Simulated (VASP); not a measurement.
# ScPt (Pm-3m) in VASP: notebook, part 2 of 2

VASP 6.6.1.

### Step 3. Single point, PBEsol

Contents of INCAR:

```
  PREC = Accurate
  ENCUT = 520
  EDIFF = 1E-7
  ISMEAR = 1
  SIGMA = 0.1
  LREAL = False
  LASPH = True
  NELM = 100
  ALGO = Normal
  ISIF = 2
  LWAVE = False
  LCHARG = False
  GGA = PS
  NBANDS = 18
```

Contents of KPOINTS:

```
Automatic mesh
0
Gamma
  9 9 9
```

Contents of POSCAR:

```
ScPt
1.0
    3.2700000000      0.0000000000      0.0000000000
    0.0000000000      3.2700000000      0.0000000000
    0.0000000000      0.0000000000      3.2700000000
Sc Pt
1 1
Direct
    0.5000000000      0.5000000000      0.5000000000
    0.0000000000      0.0000000000      0.0000000000
```

Potentials or basis: VASP PAW PBE potentials, release 64 (Sc_sv, Pt).

Started as:

```bash
> cat potpaw_PBE.64/Sc_sv/POTCAR potpaw_PBE.64/Pt/POTCAR > POTCAR
> mpirun -np 1 vasp_std > vasp.out
```

OUTCAR:

```text
PREC = Accurate
   ENCUT = 520
   EDIFF = 1E-7
   ISMEAR = 1
   LREAL = False
   LASPH = True
   NELM = 100
   ISIF = 2
   GGA = PS

 ion  position               nearest neighbor table
   1  0.500  0.500  0.500-   2 2.83   2 2.83   2 2.83   2 2.83   2 2.83   2 2.83   2 2.83   2 2.83

   2  0.000  0.000  0.000-   1 2.83   1 2.83   1 2.83   1 2.83   1 2.83   1 2.83   1 2.83   1 2.83

  LATTYP: Found a simple cubic cell.
 ALAT       =     3.2700000000

  Lattice vectors:

 A1 = (   3.2700000000,   0.0000000000,   0.0000000000)
 A2 = (   0.0000000000,   3.2700000000,   0.0000000000)
 A3 = (   0.0000000000,   0.0000000000,   3.2700000000)

Analysis of symmetry for initial positions (statically):
=====================================================================
 Subroutine PRICEL returns:
 Original cell was already a primitive cell.

 Routine SETGRP: Setting up the symmetry group for a
 simple cubic supercell.

 Subroutine GETGRP returns: Found 48 space group operations
 (whereof 48 operations were pure point group operations)
 out of a pool of 48 trial point group operations.
[... 154 lines left out ...]

 Free energy of the ion-electron system (eV)
  ---------------------------------------------------
  ext. energy  EPLUGINS =         0.00000000
  ---------------------------------------------------
  free energy    TOTEN  =       -15.97491847 eV

  energy without entropy =      -15.97462462  energy(sigma->0) =      -15.97482052

 E-fermi :   7.7142     XC(G=0): -12.1123

 val. band max:        7.7052682820   @ k =   0.4444   0.3333   0.0000
 cond. band min:       7.8022549254   @ k =   0.4444   0.4444   0.2222
 fundamental gap:      0.0969866434
 Fermi energy:         7.7142327361

 k-point     1 :       0.0000    0.0000    0.0000
  band No.  band energies     occupation
      1     -41.7068      2.00000
      2     -20.3266      2.00000
      3     -20.3266      2.00000
      4     -20.3266      2.00000
      5      -0.2448      2.00000
      6       2.6751      2.00000
[... 481 lines left out ...]
      5       2.6672      2.00000
      6       2.9987      2.00000
[... 10 lines left out ...]
     17      15.2567      0.00000
     18      18.0119      0.00000

 [... further k-points ...]
[... 5 lines left out ...]
  --------------------------------------------------------------------------------------
  -------------------------------------------------------------------------------------
  Total       -0.2372242     -0.2372242     -0.2372242     -0.0000000      0.0000000     -0.0000000
  in kB      -10.8699176    -10.8699176    -10.8699176     -0.0000000      0.0000000     -0.0000000
  external PRESSURE =     -10.8699176 kB  Pullay stress =       0.0000000 kB

 VOLUME and BASIS-vectors are now :
 -----------------------------------------------------------------------------
  energy-cutoff  :      520.00
  volume of cell :       34.97
      direct lattice vectors                 reciprocal lattice vectors
     3.270000000  0.000000000  0.000000000     0.305810398  0.000000000  0.000000000
     0.000000000  3.270000000  0.000000000     0.000000000  0.305810398  0.000000000
     0.000000000  0.000000000  3.270000000     0.000000000  0.000000000  0.305810398

 POSITION                                       TOTAL-FORCE (eV/Angst)
 -----------------------------------------------------------------------------------
      1.63500      1.63500      1.63500         0.000000      0.000000      0.000000
      0.00000      0.00000      0.00000         0.000000      0.000000      0.000000
 -----------------------------------------------------------------------------------
    total drift:                                0.000000      0.000000     -0.000000

  FREE ENERGIE OF THE ION-ELECTRON SYSTEM (eV)
  ---------------------------------------------------
  free  energy   TOTEN  =       -15.9749184666 eV

  energy  without entropy=      -15.9746246154  energy(sigma->0) =      -15.97482052
```

OSZICAR:

```text
N       E                     dE             d eps       ncg     rms          rms(c)
DAV:   1     0.192543691616E+03    0.19254E+03   -0.10470E+04  1300   0.121E+03
DAV:   2    -0.812925522072E+01   -0.20067E+03   -0.19416E+03  1268   0.369E+02
DAV:   3    -0.171638498035E+02   -0.90346E+01   -0.85415E+01  1590   0.839E+01
DAV:   4    -0.173992870430E+02   -0.23544E+00   -0.23470E+00  1794   0.135E+01
DAV:   5    -0.174023706014E+02   -0.30836E-02   -0.30833E-02  1670   0.135E+00    0.101E+01
DAV:   6    -0.161988324659E+02    0.12035E+01   -0.17589E+00  1758   0.184E+01    0.406E+00
DAV:   7    -0.159954465003E+02    0.20339E+00   -0.72099E-01  1812   0.741E+00    0.995E-01
DAV:   8    -0.159799341496E+02    0.15512E-01   -0.55857E-02  1904   0.209E+00    0.582E-01
DAV:   9    -0.159755080532E+02    0.44261E-02   -0.16488E-02  1524   0.188E+00    0.211E-01
DAV:  10    -0.159749791314E+02    0.52892E-03   -0.40344E-03  1650   0.871E-01    0.589E-02
DAV:  11    -0.159749194301E+02    0.59701E-04   -0.24683E-04  1818   0.203E-01    0.740E-03
DAV:  12    -0.159749184082E+02    0.10219E-05   -0.65153E-06  1936   0.251E-02    0.263E-03
DAV:  13    -0.159749184666E+02   -0.58341E-07   -0.25262E-07  1362   0.665E-03
   1 F= -.15974918E+02 E0= -.15974821E+02  d E =-.293851E-03
```

stdout:

```text
POSCAR found type information on POSCAR ScPt
 POSCAR found :  2 types and       2 ions
 scaLAPACK will be used
 -----------------------------------------------------------------------------
|                                                                             |
|                                                                             |
|     You enforced a specific xc type in the INCAR file but a different       |
|     I HOPE YOU KNOW WHAT YOU ARE DOING!                                     |
|                                                                             |
 -----------------------------------------------------------------------------

 LDA part: xc-table for (Slater+PW92), standard interpolation
 POSCAR, INCAR and KPOINTS ok, starting setup
 FFT: planning ... GRIDC
 FFT: planning ... GRID_SOFT
 FFT: planning ... GRID
 WAVECAR not read
 entering main loop
```

Run time: 19 s. Hardware: 1 thread of Intel Xeon 8259CL, shared host; peak memory 0.15 GiB.

What came out:

```yaml
Free_energy: -15.9749 eV
Pressure: -1.1 GPa
Band_gap_on_the_k_mesh: zero (an odd number of electrons rules out a gap without spin polarisation)
```

Levels at points of the mesh, in eV from the Fermi level:
```tsv
k point	band 8	band 9	band 10	band 11	band 12	band 13
(0.00, 0.00, 0.00)	-2.64	-2.64	-2.64	1.65	1.65	3.67
```

Caveat: the PAW data sets were made with another functional, which shifts forces and pressure a little; spin-orbit coupling is left out, which moves the levels of the heavy elements.
